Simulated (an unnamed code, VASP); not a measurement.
**Te2Pt (Moncheite) in two plane-wave programs**

Wanted: the spread between two codes on one cell, functional and k mesh. The cell is taken from a series of runs on this material, whose earlier steps may have relaxed, scaled, displaced or heated it; both programs get it as it stands.

Calculated with the unnamed code; plane waves, with VASP 6.6.1 beside it; PBE.

## (1) The starting structure

The structure is trigonal, space group P-3m1 (No. 164). The conventional cell has a = 4.089 Å, b = 4.089 Å, c = 5.392 Å, α = 90.00°, β = 90.00°, γ = 120.00°. Nearest to Te lie 3 Pt at 2.73 Å. Pt has 6 Te at 2.73 Å nearest. Farther neighbours and most contacts between anions are not listed.

Coordinates:

```cif
data_structure
_symmetry_space_group_name_H-M 'P 1'
_symmetry_Int_Tables_number 1
_cell_length_a 4.0887
_cell_length_b 4.0887
_cell_length_c 5.3917
_cell_angle_alpha 90.000
_cell_angle_beta 90.000
_cell_angle_gamma 120.000
_cell_volume 78.06
loop_
_atom_site_label
_atom_site_type_symbol
_atom_site_fract_x
_atom_site_fract_y
_atom_site_fract_z
_atom_site_occupancy
Te1 Te 0.33333 0.66667 0.25265 1
Te2 Te 0.66667 0.33333 0.74735 1
Pt3 Pt 0.00000 0.00000 0.00000 1
```

## (2) VASP: relaxation of cell and atoms, PBE, pair 1

The relaxed volume is the usual yardstick between codes: in a stiff, nearly cubic crystal its relative difference is about their pressure difference at one cell divided by the bulk modulus.

Lines of VASP's logs that name or quote its potential files are left out.

Contents of INCAR:

```
SYSTEM = Te2Pt
PREC = Accurate
ENCUT = 500
EDIFF = 1E-07
NELM = 120
ISMEAR = 0
SIGMA = 0.1
LREAL = .FALSE.
ALGO = Normal
GGA = PE
NBANDS = 17
LASPH = .TRUE.
LORBIT = 11
LWAVE = .FALSE.
LCHARG = .FALSE.
ISIF = 3
IBRION = 2
NSW = 80
EDIFFG = -0.005
GGA_COMPAT = .FALSE.
NELMIN = 4
KPAR = 2
```

Contents of POSCAR:

```
Te2Pt
1.0
    4.0886610000      0.0000000000      0.0000000000
   -2.0443300000      3.5408840000      0.0000000000
    0.0000000000      0.0000000000      5.3917160000
Te Pt
2 1
Direct
    0.3333332047      0.6666665725      0.2526460963
    0.6666665507      0.3333334275      0.7473537182
    0.0000000000      0.0000000000      0.0000000000
```

Contents of KPOINTS:

```
Automatic mesh
0
Gamma
9 9 6
0 0 0
```

PAW data sets: Te and Pt (PBE family, release 64).

Command:

```sh
> mpirun -np 2 vasp_std
```

Numbers of over 12 decimals in the logs are rounded to 6 here.

What it wrote:

```text
[banner, memory and clock lines left out]
running    2 mpi-ranks, on    1 nodes
 distrk:  each k-point on    1 cores,    2 groups
 distr:  one band on    1 cores,    1 groups

 POSCAR found type information on POSCAR TePt
 POSCAR found :  2 types and       3 ions
 LDA part: xc-table for (Slater+PW92), standard interpolation
 POSCAR, INCAR and KPOINTS ok, starting setup
 FFT: planning ... GRIDC
 FFT: planning ... GRID_SOFT
 FFT: planning ... GRID
 WAVECAR not read
 entering main loop
       N       E                     dE             d eps       ncg     rms          rms(c)
DAV:   1     0.101735990080E+03    0.10174E+03   -0.90270E+03  2124   0.106E+03
DAV:   2    -0.934890421884E+01   -0.11108E+03   -0.10772E+03  2661   0.193E+02
DAV:   3    -0.139040911718E+02   -0.45552E+01   -0.45116E+01  2540   0.404E+01
DAV:   4    -0.139653852333E+02   -0.61294E-01   -0.61277E-01  2945   0.500E+00
DAV:   5    -0.139660487201E+02   -0.66349E-03   -0.66347E-03  2710   0.434E-01    0.121E+01
DAV:   6    -0.137154417295E+02    0.25061E+00   -0.23625E+00  2203   0.130E+01    0.810E+00
DAV:   7    -0.135987646260E+02    0.11668E+00   -0.56490E-01  2164   0.714E+00    0.368E+00
DAV:   8    -0.135763108891E+02    0.22454E-01   -0.68053E-02  2356   0.206E+00    0.892E-01
DAV:   9    -0.135747867548E+02    0.15241E-02   -0.81270E-03  2396   0.767E-01    0.409E-01
DAV:  10    -0.135748976626E+02   -0.11091E-03   -0.13236E-03  2457   0.229E-01    0.894E-02
DAV:  11    -0.135748762291E+02    0.21434E-04   -0.15143E-04  2555   0.913E-02    0.688E-02
DAV:  12    -0.135748762688E+02   -0.39752E-07   -0.12124E-05  2516   0.221E-02    0.368E-02
DAV:  13    -0.135748766798E+02   -0.41093E-06   -0.62947E-06  2205   0.168E-02    0.705E-03
DAV:  14    -0.135748760116E+02    0.66815E-06   -0.18982E-06  2611   0.106E-02    0.136E-03
DAV:  15    -0.135748760686E+02   -0.56932E-07   -0.15192E-07  1719   0.252E-03
   1 F= -.13574876E+02 E0= -.13571444E+02  d E =-.135749E+02
[... from here on, the cycles between the ionic steps are left out ...]
   2 F= -.13574965E+02 E0= -.13571558E+02  d E =-.884962E-04
   3 F= -.13575059E+02 E0= -.13571641E+02  d E =-.182587E-03
   4 F= -.13575252E+02 E0= -.13571849E+02  d E =-.192921E-03
   5 F= -.13575638E+02 E0= -.13572275E+02  d E =-.579199E-03
   6 F= -.13575418E+02 E0= -.13572115E+02  d E =-.359264E-03
   7 F= -.13575722E+02 E0= -.13572382E+02  d E =-.663435E-03
   8 F= -.13575582E+02 E0= -.13572233E+02  d E =0.140059E-03
 trial-energy change:    0.000140  1 .order    0.000117   -0.000095    0.000329
 step:   0.3236(harm=  0.4105)  dis= 0.00010  next Energy=   -13.575730 (dE=-0.819E-05)
 bond charge predicted
       N       E                     dE             d eps       ncg     rms          rms(c)
DAV:   1    -0.135766166245E+02   -0.10347E-02   -0.14663E-02  2158   0.978E-01    0.192E-01
DAV:   2    -0.135759704785E+02    0.64615E-03   -0.48983E-03  2160   0.646E-01    0.132E-01
DAV:   3    -0.135757577749E+02    0.21270E-03   -0.57963E-04  2176   0.227E-01    0.445E-02
DAV:   4    -0.135757314465E+02    0.26328E-04   -0.93071E-05  2217   0.470E-02    0.162E-02
DAV:   5    -0.135757284884E+02    0.29581E-05   -0.16148E-05  2406   0.293E-02    0.229E-02
DAV:   6    -0.135757293120E+02   -0.82355E-06   -0.21706E-06  2357   0.121E-02    0.955E-03
DAV:   7    -0.135757289669E+02    0.34505E-06   -0.80052E-07  2174   0.802E-03    0.474E-03
DAV:   8    -0.135757289209E+02    0.46065E-07   -0.75254E-08  1086   0.173E-03
   9 F= -.13575729E+02 E0= -.13572387E+02  d E =-.682973E-05
 curvature:  -0.21 expect dE=-0.227E-06 dE for cont linesearch -0.102E-06
 trial: gam=-0.08502 g(F)=  0.834E-06 g(S)=  0.258E-06 ort = 0.507E-05 (trialstep = 0.154E+01)
 search vector abs. value=  0.607E-06
 reached required accuracy - stopping structural energy minimisation
```

Hardware: 2 MPI ranks of Intel Xeon 6975P-C (Granite Rapids), shared host.

Parts of OUTCAR (step 2):

```text
ion  position               nearest neighbor table
   1  0.333  0.667  0.253-   3 2.73   3 2.73   3 2.73   2 3.56   2 3.56   2 3.56   2 3.60   2 3.60
                             2 3.60
   2  0.667  0.333  0.747-   3 2.73   3 2.73   3 2.73   1 3.56   1 3.56   1 3.56   1 3.60   1 3.60
                             1 3.60
   3  0.000  0.000  0.000-   1 2.73   1 2.73   2 2.73   2 2.73   1 2.73   2 2.73

  LATTYP: Found a hexagonal cell.
 ALAT       =     4.0886610000
 C/A-ratio  =     1.3186996917

 Subroutine GETGRP returns: Found 12 space group operations
 (whereof 12 operations were pure point group operations)

The static configuration has the point symmetry D_3d.

 Found     62 irreducible k-points:

   k-points           NKPTS =     62   k-points in BZ     NKDIM =     62   number of bands    NBANDS=     17

   dimension x,y,z NGX =    30 NGY =   30 NGZ =   40
   dimension x,y,z NGXF=    60 NGYF=   60 NGZF=   80

   ENCUT  =  500.0 eV  36.75 Ry    6.06 a.u.   7.45  7.45  9.83*2*pi/ulx,y,z

   NELECT =      22.0000    total number of electrons

 k-points in reciprocal lattice and weights: Automatic mesh
   0.00000000  0.00000000  0.00000000       0.002
   0.11111111  0.00000000  0.00000000       0.012
   0.22222222 -0.00000000  0.00000000       0.012
   0.33333333  0.00000000  0.00000000       0.012
   0.44444444 -0.00000000  0.00000000       0.012
   0.11111111  0.11111111  0.00000000       0.012
   0.22222222  0.11111111  0.00000000       0.025
   0.33333333  0.11111111  0.00000000       0.025
   0.44444444  0.11111111  0.00000000       0.012
[...]
0.33333333  0.22222222  0.50000000       0.025
   0.33333333  0.33333333  0.50000000       0.004

 average (electrostatic) potential at core
       1 -87.2550       2 -87.2550       3 -66.7398

 E-fermi :   7.9474

 k-point     1 :       0.0000    0.0000    0.0000
  band No.  band energies     occupation
    ...
      6       4.3680      2.00000
      7       4.3680      2.00000
      8       5.3977      2.00000
      9       7.4633      2.00000
     10       7.4633      2.00000
     11       8.9942      0.00000
     12       8.9942      0.00000
     13       9.2784      0.00000
     14      10.8148      0.00000
     15      11.8950      0.00000
    ...

 k-point     2 :       0.1111    0.0000    0.0000
  band No.  band energies     occupation
    ...
      6       4.2537      2.00000
      7       4.3083      2.00000
      8       5.2401      2.00000
      9       6.7077      2.00000
     10       7.1252      2.00000
     11       8.2411      0.00003
     12       9.2364      0.00000
     13       9.5386      0.00000
     14      11.6247      0.00000
     15      12.4386      0.00000
    ...

 k-point     3 :       0.2222   -0.0000    0.0000
  band No.  band energies     occupation
    ...
      7       4.1937      2.00000
      8       4.8178      2.00000
      9       5.9195      2.00000
     10       6.4348      2.00000
     11       7.2089      2.00000
     12       9.4386      0.00000
     13       9.6749      0.00000
     14      11.7710      0.00000
     15      13.1821      0.00000
     16      14.4767      0.00000
    ...

  Total        0.0015264      0.0015264      0.0033732      0.0000000     -0.0000000      0.0000000
  in kB        0.0316299      0.0316299      0.0698964      0.0000000     -0.0000000      0.0000000
  external PRESSURE =       0.0443854 kB  Pullay stress =       0.0000000 kB

  energy-cutoff  :      500.00
  volume of cell :       77.32
      direct lattice vectors                 reciprocal lattice vectors
     4.088706926  0.000000000  0.000000000     0.244576101  0.141206055 -0.000000000
    -2.044352963  3.540923773 -0.000000000    -0.000000000  0.282412179  0.000000000
     0.000000000 -0.000000000  5.340589287    -0.000000000 -0.000000000  0.187245254

 POSITION                                       TOTAL-FORCE (eV/Angst)
 -----------------------------------------------------------------------------------
     -0.00000      2.36062      1.36109         0.000000     -0.000000      0.002940
      2.04435      1.18031      3.97950        -0.000000      0.000000     -0.002940
      0.00000     -0.00000      5.34059        -0.000000     -0.000000      0.000000
 -----------------------------------------------------------------------------------
    total drift:                                0.000254     -0.000000      0.000273

  FREE ENERGIE OF THE ION-ELECTRON SYSTEM (eV)
  ---------------------------------------------------
  free  energy   TOTEN  =       -13.5757289209 eV

  energy  without entropy=      -13.5690442860  energy(sigma->0) =      -13.57238660

 reached required accuracy - stopping structural energy minimisation

 total charge
# of ion       s       p       d       tot
------------------------------------------
    1        1.398   1.846   0.063   3.307
    2        1.398   1.846   0.063   3.307
    3        0.657   0.599   8.070   9.325
--------------------------------------------------
tot          3.452   4.290   8.196  15.939

[... 3 further parts left out ...]
```

CONTCAR:

```
Te2Pt
   1.00000000000000
     4.0887069261332982    0.0000000000018448    0.0000000000000001
    -2.0443529630594357    3.5409237731920404   -0.0000000000000000
     0.0000000000000002   -0.0000000000000001    5.3405892868371811
  Te              Pt
     2     1
Direct
     0.3333332046999971    0.6666665724999987    0.2548575956998199
     0.6666665507000005    0.3333334275000013    0.7451422188001807
     0.0000000000000000    0.0000000000000000    1.0000000000000000
```

The k-mesh is coarse for a metal. The run keeps the 12 symmetry operations of its start, so it cannot find a distortion of lower symmetry.

## (3) the unnamed code: relaxation of cell and atoms, PBE, pair 1

The unnamed code runs on its PAW soft_1 files.

The same cell, functional, mesh and smearing now go to the unnamed code, which takes its cutoff from its data sets.

Contents of input.yaml:

```yaml
crystal:
  lattice:
    - [4.0886608493, 0.0, 0.0]
    - [-2.0443304246, 3.5408841629, 0.0]
    - [0.0, 0.0, 5.3917155499]
  atoms:
    - { symbol: Te, position: [0.3333333333, 0.6666666667, 0.2526461592] }
    - { symbol: Te, position: [0.6666666667, 0.3333333333, 0.7473538408] }
    - { symbol: Pt, position: [0.0, 0.0, 0.0] }
kpoints:
  mp_grid: { grid: [9, 9, 6] }
hamiltonian:
  xc: pbe
  pseudopotentials: { kind: paw, paw: { folder: soft_1 } }
scf:
  occupations: { method: gaussian, width: 0.1 }
output:
  forces: true
  stress: true
  eigenvalues: true
relax:
  adjacent_minimum: "off"
  f_tol: 0.005
  max_steps: 80
  cell: { stress_tol: 0.05 }
```

Command:

```sh
> dft run input.yaml --threads 16 --pin off --max-ram 92160MiB --backend cuda --events-out ev --progress --plain --runs-dir out --max-vram 78GiB
```

What it wrote:

```text
Engine: dft, aarch64-unknown-linux-gnu
Pseudopotentials: kind: paw
Pseudopotential: Te, paw, valence charge 16, recommended cutoff 420 eV (normal), soft_1/Te.paw
Pseudopotential: Pt, paw, valence charge 18, recommended cutoff 420 eV (normal), soft_1/Pt.paw
Functional definition: PBE
  parameter kappa = 0.804
  parameter beta = 0.066725
  exchange = pbe_x(kappa = kappa, mu = beta*pi^2/3)
  correlation = pbe_c(beta = beta)
[...]
Crystal: 3 atoms, lattice volume = 78.058 Å³
Basis set: ecut = 420 eV, 1555 PW (Γ), exchange–correlation on 60×60×80 points (8 copies of the dense FFT grid, shifted against one another)
Bands: 30, of which v1, the nominal top of the filled ones, is band 25 counted from 1 (24 counted from 0)
Symmetry: 12 space group operations
Space group: P-3m1 (ITA 164), of the structure as read, at distance tolerance 4.3e-5 Å
k-points: 62 of 486
Non-local potential: Te, projectors of the file, l = 0: 2, l = 1: 2, l = 2: 2, l = 3: 1
Non-local potential: Pt, projectors of the file, l = 0: 3, l = 1: 2, l = 2: 2, l = 3: 1
PAW form: soft (Blöchl's): semilocal exchange-correlation on the pseudo side does not see the compensation charge
PAW one-centre angular grid: Te, 590 points (default); XC on 64 Gauss nodes
PAW one-centre angular grid: Pt, 590 points (default); XC on 64 Gauss nodes
Initial density: superposition of atomic densities (chi_scale 0.1, normalization cell, long waves kept (reshape's long-wave potential 0.01 eV rms))
Initial wavefunctions: pseudopotential atomic-orbital guess
[...]
Functional: x = pbe(κ = 0.804, μ = 0.219515), c = pbe(β = 0.066725)
SCF iter   1: F=—  HF=-26486.968901 eV  |F-HF|=—  |Δ(HF+E_count)|=         —  Δρ=7.64e-2  dr2=6.20e0  ethr=3.10e-3  ⟨swp⟩=8.1  Hψ=9015  notcnv=0
preconditioner: auto → LDOS  [metal: Δε(μ)=0.062 eV  Ē_g=8.499 eV  σ=0.100 eV  W_gap=0.32  n_scr=22 (ndim 8)  ℏωp=19.7 eV  f_vac=0.011  D(μ)=0.66/eV (n_scr^D=2)  β→1.0]
SCF iter   2: F=—  HF=-26487.205454 eV  |F-HF|=—  |Δ(HF+E_count)|=   2.37e-1  Δρ=7.03e-2  dr2=6.03e0  ethr=3.10e-3  ⟨swp⟩=3.5  Hψ=4682  notcnv=0
[...]
SCF iter   9: F=-26485.988479 eV  HF=-26485.988479 eV  |F-HF|=2.99e-9  |Δ(HF+E_count)|=   1.96e-9  Δρ=1.65e-6  dr2=3.76e-9  ethr=2.00e-10  ⟨swp⟩=4.2  Hψ=5849  notcnv=0
SCF 1 converged in 9 iterations: F = -26485.988479 eV  dr2 = 3.76e-9
  greatest PAW one-centre occupation: 1.000 electrons in one spin orbital (limit 2), on the Pt atom at site 2 (counted from 0), in its partial waves of l = 0
relax step   1: F+E_penalty+E_count = -26485.98847891 eV  Δ(F+E_penalty+E_count) = +0.000e0 eV  max|allowed force component| = 1.888e-2 eV/Å  Δτ_max = 0.0000 Å  P = -0.033 GPa  Ω = 78.058 Å³  (9 SCF iters, dr2 threshold 1.00e-7 eV, accepted)
[...]
relax step   2: F+E_penalty+E_count = -26485.98813193 eV  Δ(F+E_penalty+E_count) = +3.470e-4 eV  max|allowed force component| = 7.812e-2 eV/Å  Δτ_max = 0.0192 Å  P = -0.059 GPa  Ω = 77.385 Å³  energy of the carried Pulay correction = +1.768e-4 eV  (5 SCF iters, dr2 threshold 4.04e-8 eV, rejected (line search))
[...]
relax step   3: F+E_penalty+E_count = -26485.98881659 eV  Δ(F+E_penalty+E_count) = -3.377e-4 eV  max|allowed force component| = 9.326e-4 eV/Å  Δτ_max = 0.0056 Å  P = -0.023 GPa  Ω = 77.820 Å³  energy of the carried Pulay correction = +6.252e-5 eV  (8 SCF iters, accepted)
[...]
relax step   4: F+E_penalty+E_count = -26485.98894579 eV  Δ(F+E_penalty+E_count) = -1.292e-4 eV  max|allowed force component| = 5.231e-3 eV/Å  Δτ_max = 0.0012 Å  P = -0.004 GPa  Ω = 77.717 Å³  energy of the carried Pulay correction = +8.942e-5 eV  (4 SCF iters, dr2 threshold 3.71e-8 eV, accepted)
[...]
relax step   5: F+E_penalty+E_count = -26485.98899828 eV  Δ(F+E_penalty+E_count) = -5.249e-5 eV  max|allowed force component| = 1.696e-5 eV/Å  Δτ_max = 0.0021 Å  P = -0.003 GPa  Ω = 77.620 Å³  energy of the carried Pulay correction = +1.148e-4 eV  (5 SCF iters, dr2 threshold 1.71e-9 eV, accepted)
[...]
relax step   6: F+E_penalty+E_count = -26485.98888799 eV  Δ(F+E_penalty+E_count) = +1.103e-4 eV  max|allowed force component| = 2.079e-6 eV/Å  Δτ_max = 0.0000 Å  P = -0.003 GPa  Ω = 77.620 Å³  stress off target by 5.81e-3 GPa  SCF on the basis re-selected at this cell (its energy is not comparable with the rows above)  (5 SCF iters)
basis re-selected at this cell: Δ(F+E_penalty+E_count) = +1.103e-4 eV, ΔP = +0.000 GPa vs the last step (what re-selecting the basis moved, of the pressure what is left beyond the Pulay correction that the steps carried, after the strain that the cell walked since its last selection, with what the two solves' SCF thresholds leave and, on support functions, any second-order correction that the steps lacked; it is no measure of the basis error at this ecutwfc). The dense FFT grid was sized anew with the basis: this SCF ran on 30×30×36 points, the steps before it on 30×30×40, so part of this shift can come from that change (see relax.cell in the input reference). [rest of the remark cut]
SCF converged after 5 iterations
Free energy (F): -26485.988888 eV
Harris-Foulkes:  -26485.988888 eV  (|F-HF|=3.64e-12)
Internal energy: -26485.982133 eV  (E = F + TS)
E sigma→0 (E₀):  -26485.985511 eV
Entropy (-TS):   -0.006755 eV (-2.252 meV/atom)
Fermi energy:    12.707878 eV
--- Per-component energies (eV) ---
  E_band       = -744.847763
  E_kinetic    = 940.808098
  E_local      = -5399.883206  (includes V_loc(G=0)·N_el)
  E_nonlocal   = 333.550477
  E_hartree    = 2481.567425
  E_xc         = -477.696290
  E_vxc        = -475.796901  (∫ρ·V_xc dr)
  E_paw        = -18824.713081  (= ΣΔE_a)
  E_vpaw       = -1106.662474  (= ΣTr[D̂ρ^β])
  E_aug_tail   = 0.001234  (compensation charges beyond the density's cutoff)
  E_ewald      = -5539.616790
  E_smearing   = -0.006755  (= −TS)
  E_closure    = 0.000000  (closes the sum)
  Σ components = -26485.988888   (vs F -26485.988888, Δ=0.00e0)
--- Forces (eV/Å), atoms counted from 1 ---
  atom   1  Te    -0.00000000    -0.00000000     0.00000208
  atom   2  Te     0.00000000     0.00000000    -0.00000208
  atom   3  Pt     0.00000000     0.00000000     0.00000000
  max |Σ_I F_I| component: 2.31e-18 eV/Å
--- Stress (GPa, compression-positive) ---
       -0.001060      -0.000000      -0.000000
       -0.000000      -0.001060      -0.000000
       -0.000000      -0.000000      -0.005810
  P = ⅓ Tr σ = -0.0026 GPa (-0.026 kbar)
--- Band table (eV; the first three rows and the last of 62) ---
  k-point 0: bands = [... 21 lower, 10.1565, 12.2209, 12.2209, 13.7604, 13.7604, 14.0179, 15.5980, 16.6465, ... 1 higher]
  k-point 1: bands = [... 21 lower, 10.1845, 12.0416, 12.0416, 13.3084, 14.0257, 14.0257, 15.8128, 17.1617, ... 1 higher]
  k-point 2: bands = [... 21 lower, 10.2935, 11.7621, 11.7621, 12.0473, 14.5219, 14.5219, 16.3934, 17.8994, ... 1 higher]
  k-point 61: bands = [... 21 lower, 8.9207, 9.3843, 10.1720, 10.1720, 14.9311, 14.9311, 18.2211, 19.2396, ... 1 higher]
--- Relaxed structure (5 steps of the walk, 4 accepted, 1 SCFs on fresh bases) ---
  F+E_penalty+E_count = -26485.98888799 eV   max|allowed force component| = 2.079e-6 eV/Å   (the final SCF, on the basis selected at the relaxed cell)
  cell:  # Å, volume = 77.6203 Å³
    - [4.091150, -2.8885192416154886e-11, 4.700563391148277e-19]
    - [-2.045575, 3.543040, -9.401126782411528e-19]
    - [6.198631205511301e-19, -1.073634418567763e-18, 5.354934]
  atoms:
    - { symbol: Te, position: [0.333333, 0.666667, 0.254293] }
    - { symbol: Te, position: [0.666667, 0.333333, 0.745707] }
    - { symbol: Pt, position: [0, 0, 0] }
```

Run time: 9.6 s. Hardware: 1 × NVIDIA GB200 (shared by up to 2 runs) with 16 threads of Arm Neoverse V2, shared host; peak memory 1.2 GiB.

In the SCF lines HF is the Harris–Foulkes energy and dr2 the Hartree energy of the density residual, in eV; the loop may stop once dr2 is under the threshold and the program's other checks hold. Hψ counts applications of the Hamiltonian.

## (4) Differences

Known differences besides the potentials themselves: the data sets hold 50 valence electrons in the unnamed code (on its PAW soft_1 files) and 22 in VASP; the cutoff is 420 eV in the unnamed code and 500 eV in VASP; the unnamed code adds a Pulay correction to the stress that steers its cell, VASP none. Total energies have different zeros and are not compared.

Both answers:

| quantity | unnamed code | VASP | difference |
| --- | --- | --- | --- |
| volume (Å³) | 77.62 | 77.32 | +0.39 % |
| edge a after relaxation, in the typed setting (Å) | 4.091 | 4.089 | +0.06 % |
| edge c after relaxation, in the typed setting (Å) | 5.355 | 5.341 | +0.27 % |

[end of part 1 of 2]

[Lines on the potential files, build, host, timing and source positions are cut from VASP's logs without a mark.]

[Logs are printed without paths, hosts, clocks, repeated set-up lines and the standing remarks that a program may print on its own settings, such as how far it seeks lower states.]

[Hosts, paths, dates, database ids (printed as entryN), source tags and the programs' standing remarks are cut or masked in the printed files.]

[VASP runs that did not converge can be left out without a line of their own.]
